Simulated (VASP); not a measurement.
# ScZn (Pm-3m) in VASP: single point with PBEsol

Aim: the single point of ScZn with PBEsol.

Program: VASP 6.6.1. These are calculated values, not measurements. Logs are shortened: lines on timing, memory, paths and dates and some standing lists are left out, and cuts for length are marked.

### Step 1. The cell of the first run

It takes space group Pm-3m (No. 221, cubic). The conventional cell has a = 3.350 Å, b = 3.350 Å, c = 3.350 Å, α = 90.00°, β = 90.00°, γ = 90.00°. Within 3.8 Å of Sc (site symmetry m-3m) lie 8 Zn at 2.90 Å and 6 Sc at 3.35 Å. Zn (site symmetry m-3m) has 8 Sc at 2.90 Å and 6 Zn at 3.35 Å within 3.8 Å.

### Step 2. Single point, PBEsol

INCAR reads:

```
PREC = Accurate
ENCUT = 500
EDIFF = 1E-6
ISMEAR = 1
SIGMA = 0.1
LREAL = False
LASPH = True
NELM = 120
ALGO = Normal
ISIF = 2
LWAVE = False
LCHARG = False
GGA = PS
NBANDS = 18
GGA_COMPAT = False
```

KPOINTS reads:

```
Automatic mesh
0
Gamma
  7 7 7
```

POSCAR reads:

```
ScZn
1.0
    3.3500000000      0.0000000000      0.0000000000
    0.0000000000      3.3500000000      0.0000000000
    0.0000000000      0.0000000000      3.3500000000
Sc Zn
1 1
Direct
    0.0000000000      0.0000000000      0.0000000000
    0.5000000000      0.5000000000      0.5000000000
```

Potentials or basis: VASP PAW PBE potentials, release 64 (Sc_sv, Zn).

Command:

```sh
> cat potpaw_PBE.64/Sc_sv/POTCAR potpaw_PBE.64/Zn/POTCAR > POTCAR
> mpirun -np 1 vasp_std > vasp.out
```

OUTCAR:

```text
PREC = Accurate
   ENCUT = 500
   EDIFF = 1E-6
   ISMEAR = 1
   LREAL = False
   LASPH = True
   NELM = 120
   ISIF = 2
   GGA = PS

 ion  position               nearest neighbor table
   1  0.000  0.000  0.000-   2 2.90   2 2.90   2 2.90   2 2.90   2 2.90   2 2.90   2 2.90   2 2.90

   2  0.500  0.500  0.500-   1 2.90   1 2.90   1 2.90   1 2.90   1 2.90   1 2.90   1 2.90   1 2.90

  LATTYP: Found a simple cubic cell.
 ALAT       =     3.3500000000

  Lattice vectors:

 A1 = (   3.3500000000,   0.0000000000,   0.0000000000)
 A2 = (   0.0000000000,   3.3500000000,   0.0000000000)
 A3 = (   0.0000000000,   0.0000000000,   3.3500000000)

Analysis of symmetry for initial positions (statically):
=====================================================================
 Subroutine PRICEL returns:
 Original cell was already a primitive cell.

 Routine SETGRP: Setting up the symmetry group for a
 simple cubic supercell.

 Subroutine GETGRP returns: Found 48 space group operations
 (whereof 48 operations were pure point group operations)
 out of a pool of 48 trial point group operations.

The static configuration has the point symmetry O_h .

Analysis of symmetry for dynamics (positions and initial velocities):
=====================================================================
 Subroutine PRICEL returns:
 Original cell was already a primitive cell.

 Routine SETGRP: Setting up the symmetry group for a
 simple cubic supercell.

 Subroutine GETGRP returns: Found 48 space group operations
 (whereof 48 operations were pure point group operations)
 out of a pool of 48 trial point group operations.

The dynamic configuration has the point symmetry O_h .

 Subroutine INISYM returns: Found 48 space group operations
 (whereof 48 operations are pure point group operations),
 and found     1 'primitive' translations

----------------------------------------------------------------------------------------

                                     Primitive cell

  volume of cell :      37.5954

  direct lattice vectors                    reciprocal lattice vectors
     3.350000000  0.000000000  0.000000000     0.298507463  0.000000000  0.000000000
     0.000000000  3.350000000  0.000000000     0.000000000  0.298507463  0.000000000
     0.000000000  0.000000000  3.350000000     0.000000000  0.000000000  0.298507463

  length of vectors
     3.350000000  3.350000000  3.350000000     0.298507463  0.298507463  0.298507463

  position of ions in fractional coordinates (direct lattice)
     0.000000000  0.000000000  0.000000000
     0.500000000  0.500000000  0.500000000

  ion indices of the primitive-cell ions
   primitive index   ion index
                 1           1
                 2           2

----------------------------------------------------------------------------------------

 KPOINTS: Automatic mesh

Automatic generation of k-mesh.
 Grid dimensions read from file:
 generate k-points for:    7    7    7

 Generating k-lattice:

  Cartesian coordinates                     Fractional coordinates (reciprocal lattice)
     0.042643923  0.000000000  0.000000000     0.142857143  0.000000000  0.000000000
     0.000000000  0.042643923  0.000000000     0.000000000  0.142857143  0.000000000
     0.000000000  0.000000000  0.042643923     0.000000000  0.000000000  0.142857143

  Length of vectors
     0.042643923  0.042643923  0.042643923

  Shift w.r.t. Gamma in fractional coordinates (k-lattice)
     0.000000000  0.000000000  0.000000000

 Subroutine IBZKPT returns following result:
 ===========================================

 Found     20 irreducible k-points:

 Following reciprocal coordinates:
            Coordinates               Weight
  0.000000  0.000000  0.000000      1.000000
  0.142857  0.000000  0.000000      6.000000
  0.285714  0.000000  0.000000      6.000000
  0.428571  0.000000  0.000000      6.000000
  0.142857  0.142857  0.000000     12.000000
  0.285714  0.142857  0.000000     24.000000
[... 12 lines left out ...]
  0.428571  0.428571  0.285714     24.000000
  0.428571  0.428571  0.428571      8.000000
   k-points           NKPTS =     20   k-points in BZ     NKDIM =     20   number of bands    NBANDS=     18
   number of dos      NEDOS =    301   number of ions     NIONS =      2
   total plane-waves  NPLWV =  13824
   dimension x,y,z NGX =    24 NGY =   24 NGZ =   24
   dimension x,y,z NGXF=    48 NGYF=   48 NGZF=   48
   ions per type =               1   1
   NGX,Y,Z   is equivalent  to a cutoff of  11.91, 11.91, 11.91 a.u.
   NGXF,Y,Z  is equivalent  to a cutoff of  23.82, 23.82, 23.82 a.u.
 SYSTEM =  unknown system
   PREC   = accura    normal or accurate (medium, high low for compatibility)
   ISTART =      0    job   : 0-new  1-cont  2-samecut
   ICHARG =      2    charge: 1-file 2-atom 10-const
   ISPIN  =      1    spin polarized calculation?
   LNONCOLLINEAR =      F non collinear calculations
   LSORBIT =      F    spin-orbit coupling
   LASPH  =      T    aspherical Exc in radial PAW
   ENCUT  =  500.0 eV  36.75 Ry    6.06 a.u.   6.11  6.11  6.11*2*pi/ulx,y,z
   NELM   =    120;   NELMIN=  2; NELMDL= -5     # of ELM steps
   EDIFF  = 0.1E-05   stopping-criterion for ELM
   LREAL  =      F    real-space projection
   EDIFFG = 0.1E-04   stopping-criterion for IOM
   NSW    =      0    number of steps for IOM
   IBRION =     -1    ionic relax: 0-MD 1-quasi-New 2-CG
   NFREE  =      0    steps in history (QN), initial steepest desc. (CG)
   ISIF   =      2    stress and relaxation
   ISYM   =      2    0-nonsym 1-usesym 2-fastsym
   POTIM  = 0.5000    time-step for ionic-motion
   TEBEG  =    0.0;   TEEND  =   0.0 temperature during run
   PSTRESS=    0.0 pullay stress
   NELECT =      23.0000    total number of electrons
   NUPDOWN=      -1.0000    fix difference up-down
   EMIN   =  10.00;   EMAX   =-10.00  energy-range for DOS
   EFERMI =   0.00;   METHOD = LEGACY
   ISMEAR =     1;   SIGMA  =   0.10  broadening in eV -4-tet -1-fermi 0-gaus
   EFERMI_NEDOS =   21; number of points for ismear=-14 and -15
   IALGO  =     38    algorithm
   IMIX   =      4    mixing-type and parameters
     AMIX     =   0.40;   BMIX     =  1.00
     AMIX_MAG =   1.60;   BMIX_MAG =  1.00
  volume/ion in A,a.u.               =      18.80       126.85
  Fermi-wavevector in a.u.,A,eV,Ry     =   1.389758  2.626263 26.278678  1.931428
  Thomas-Fermi vector in A             =   2.513758
   LORBIT       =      0    0 simple, 1 ext, 2 COOP (PROOUT), +10 PAW based schemes
   GGA     = PS    functional components
   LHFCALC =     F    Hartree Fock is set to
   AEXX    =    0.0000 exact exchange contribution
   IVDW    =     0    specifies the selected vdW correction
   LEPSILON=     F    determine dielectric tensor
   LRPA    =     F    only Hartree local field effects (RPA)
 non-spin polarized calculation
 Methfessel and Paxton  Order N= 1 SIGMA  =   0.10
  energy-cutoff  :      500.00
  volume of cell :       37.60
 maximum number of plane-waves:       969
   NGX = 13   NGY = 13   NGZ = 13

 number of electron      22.9999980 magnetization

 Free energy of the ion-electron system (eV)
  ---------------------------------------------------
  ext. energy  EPLUGINS =         0.00000000
  ---------------------------------------------------
  free energy    TOTEN  =        -8.95015539 eV

  energy without entropy =       -8.95145290  energy(sigma->0) =       -8.95058789

 E-fermi :   3.5108     XC(G=0): -10.9293

 val. band max:        3.5024927764   @ k =   0.1429   0.1429   0.0000
 cond. band min:       3.5709040503   @ k =   0.1429   0.1429   0.1429
 fundamental gap:      0.0684112738
 Fermi energy:         3.5107510986

 k-point     1 :       0.0000    0.0000    0.0000
  band No.  band energies     occupation
      1     -45.9484      2.00000
      2     -24.5838      2.00000
      3     -24.5838      2.00000
      4     -24.5838      2.00000
      5      -4.0893      2.00000
      6      -3.5970      2.00000
[... 10 lines left out ...]
     17       8.9229      0.00000
     18       8.9229      0.00000

 k-point     2 :       0.1429    0.0000    0.0000
  band No.  band energies     occupation
      1     -45.9455      2.00000
      2     -24.6182      2.00000
      3     -24.5809      2.00000
      4     -24.5809      2.00000
      5      -3.7971      2.00000
      6      -3.5804      2.00000
[... 10 lines left out ...]
     17       9.7080      0.00000
     18       9.7080      0.00000

 k-point     3 :       0.2857    0.0000    0.0000
  band No.  band energies     occupation
      1     -45.9389      2.00000
      2     -24.6947      2.00000
      3     -24.5745      2.00000
      4     -24.5745      2.00000
      5      -3.5431      2.00000
      6      -3.5127      2.00000
[... 10 lines left out ...]
     17      11.3098      0.00000
     18      11.3098      0.00000

 k-point     4 :       0.4286    0.0000    0.0000
  band No.  band energies     occupation
      1     -45.9337      2.00000
      2     -24.7552      2.00000
      3     -24.5693      2.00000
      4     -24.5693      2.00000
      5      -3.5131      2.00000
      6      -3.4424      2.00000
[... 10 lines left out ...]
     17      13.2100      0.00000
     18      13.3145      0.00000

 k-point     5 :       0.1429    0.1429    0.0000
  band No.  band energies     occupation
      1     -45.9426      2.00000
      2     -24.6169      2.00000
      3     -24.6130      2.00000
      4     -24.5780      2.00000
      5      -3.5928      2.00000
      6      -3.5184      2.00000
[... 10 lines left out ...]
     17       8.6825      0.00000
     18      10.3117      0.00000

 k-point     6 :       0.2857    0.1429    0.0000
  band No.  band energies     occupation
      1     -45.9361      2.00000
      2     -24.6906      2.00000
      3     -24.6075      2.00000
      4     -24.5715      2.00000
      5      -3.5299      2.00000
      6      -3.4546      2.00000
[... 10 lines left out ...]
     17       9.7693      0.00000
     18      11.6694      0.00000

 k-point     7 :       0.4286    0.1429    0.0000
  band No.  band energies     occupation
      1     -45.9309      2.00000
      2     -24.7503      2.00000
      3     -24.6016      2.00000
      4     -24.5663      2.00000
      5      -3.5015      2.00000
      6      -3.4283      2.00000
[... 10 lines left out ...]
     17      11.0138      0.00000
     18      13.3136      0.00000

 k-point     8 :       0.2857    0.2857    0.0000
  band No.  band energies     occupation
      1     -45.9297      2.00000
      2     -24.6841      2.00000
      3     -24.6781      2.00000
      4     -24.5648      2.00000
      5      -3.5180      2.00000
      6      -3.4844      2.00000
[... 10 lines left out ...]
     17       8.7796      0.00000
     18      12.4533      0.00000
[... 145 lines left out ...]
     17       9.0741      0.00000
     18      11.2629      0.00000

 k-point    16 :       0.4286    0.4286    0.1429
  band No.  band energies     occupation
      1     -45.9169      2.00000
      2     -24.7271      2.00000
      3     -24.7261      2.00000
      4     -24.5854      2.00000
      5      -3.5882      2.00000
      6      -3.4394      2.00000
[... 10 lines left out ...]
     17       8.2999      0.00000
     18       9.9127      0.00000

 k-point    17 :       0.2857    0.2857    0.2857
  band No.  band energies     occupation
      1     -45.9207      2.00000
      2     -24.6727      2.00000
      3     -24.6667      2.00000
      4     -24.6667      2.00000
      5      -3.4788      2.00000
      6      -3.4308      2.00000
[... 10 lines left out ...]
     17       9.1772      0.00000
     18       9.1772      0.00000

 k-point    18 :       0.4286    0.2857    0.2857
  band No.  band energies     occupation
      1     -45.9157      2.00000
      2     -24.7255      2.00000
      3     -24.6632      2.00000
      4     -24.6603      2.00000
      5      -3.5224      2.00000
      6      -3.4598      2.00000
[... 10 lines left out ...]
     17       8.0554      0.00000
     18      10.5165      0.00000

 k-point    19 :       0.4286    0.4286    0.2857
  band No.  band energies     occupation
      1     -45.9107      2.00000
      2     -24.7182      2.00000
      3     -24.7174      2.00000
      4     -24.6553      2.00000
      5      -3.5436      2.00000
      6      -3.4702      2.00000
[... 10 lines left out ...]
     17       7.8680      0.00000
     18       9.8162      0.00000

 k-point    20 :       0.4286    0.4286    0.4286
  band No.  band energies     occupation
      1     -45.9057      2.00000
      2     -24.7113      2.00000
      3     -24.7104      2.00000
      4     -24.7104      2.00000
      5      -3.5154      2.00000
      6      -3.4985      2.00000
[... 10 lines left out ...]
     17       8.8569      0.00000
     18       8.8569      0.00000

------------------------ aborting loop because EDIFF is reached ----------------------------------------

  FORCE on cell =-STRESS in cart. coord.  units (eV):
  Direction    XX          YY          ZZ          XY          YZ          ZX
  --------------------------------------------------------------------------------------
  -------------------------------------------------------------------------------------
  Total       -0.7857932     -0.7857932     -0.7857932      0.0000000      0.0000000     -0.0000000
  in kB      -33.4876321    -33.4876321    -33.4876321      0.0000000      0.0000000     -0.0000000
  external PRESSURE =     -33.4876321 kB  Pullay stress =       0.0000000 kB

 VOLUME and BASIS-vectors are now :
 -----------------------------------------------------------------------------
  energy-cutoff  :      500.00
  volume of cell :       37.60
      direct lattice vectors                 reciprocal lattice vectors
     3.350000000  0.000000000  0.000000000     0.298507463  0.000000000  0.000000000
     0.000000000  3.350000000  0.000000000     0.000000000  0.298507463  0.000000000
     0.000000000  0.000000000  3.350000000     0.000000000  0.000000000  0.298507463

 POSITION                                       TOTAL-FORCE (eV/Angst)
 -----------------------------------------------------------------------------------
      0.00000      0.00000      0.00000         0.000000      0.000000      0.000000
      1.67500      1.67500      1.67500         0.000000      0.000000      0.000000
 -----------------------------------------------------------------------------------
    total drift:                                0.000000      0.000000     -0.000000

  FREE ENERGIE OF THE ION-ELECTRON SYSTEM (eV)
  ---------------------------------------------------
  free  energy   TOTEN  =        -8.9501553870 eV

  energy  without entropy=       -8.9514529045  energy(sigma->0) =       -8.95058789
```

Run time: 12 s. Hardware: 1 thread of AMD EPYC 7R43 (Zen 3), shared host; peak memory 0.11 GiB.

Results:

| Property | Result |
| --- | --- |
| Free energy | -8.9502 eV |
| Pressure | -3.3 GPa |

Caveat: the PAW data sets were made with another functional, which shifts forces and pressure a little.
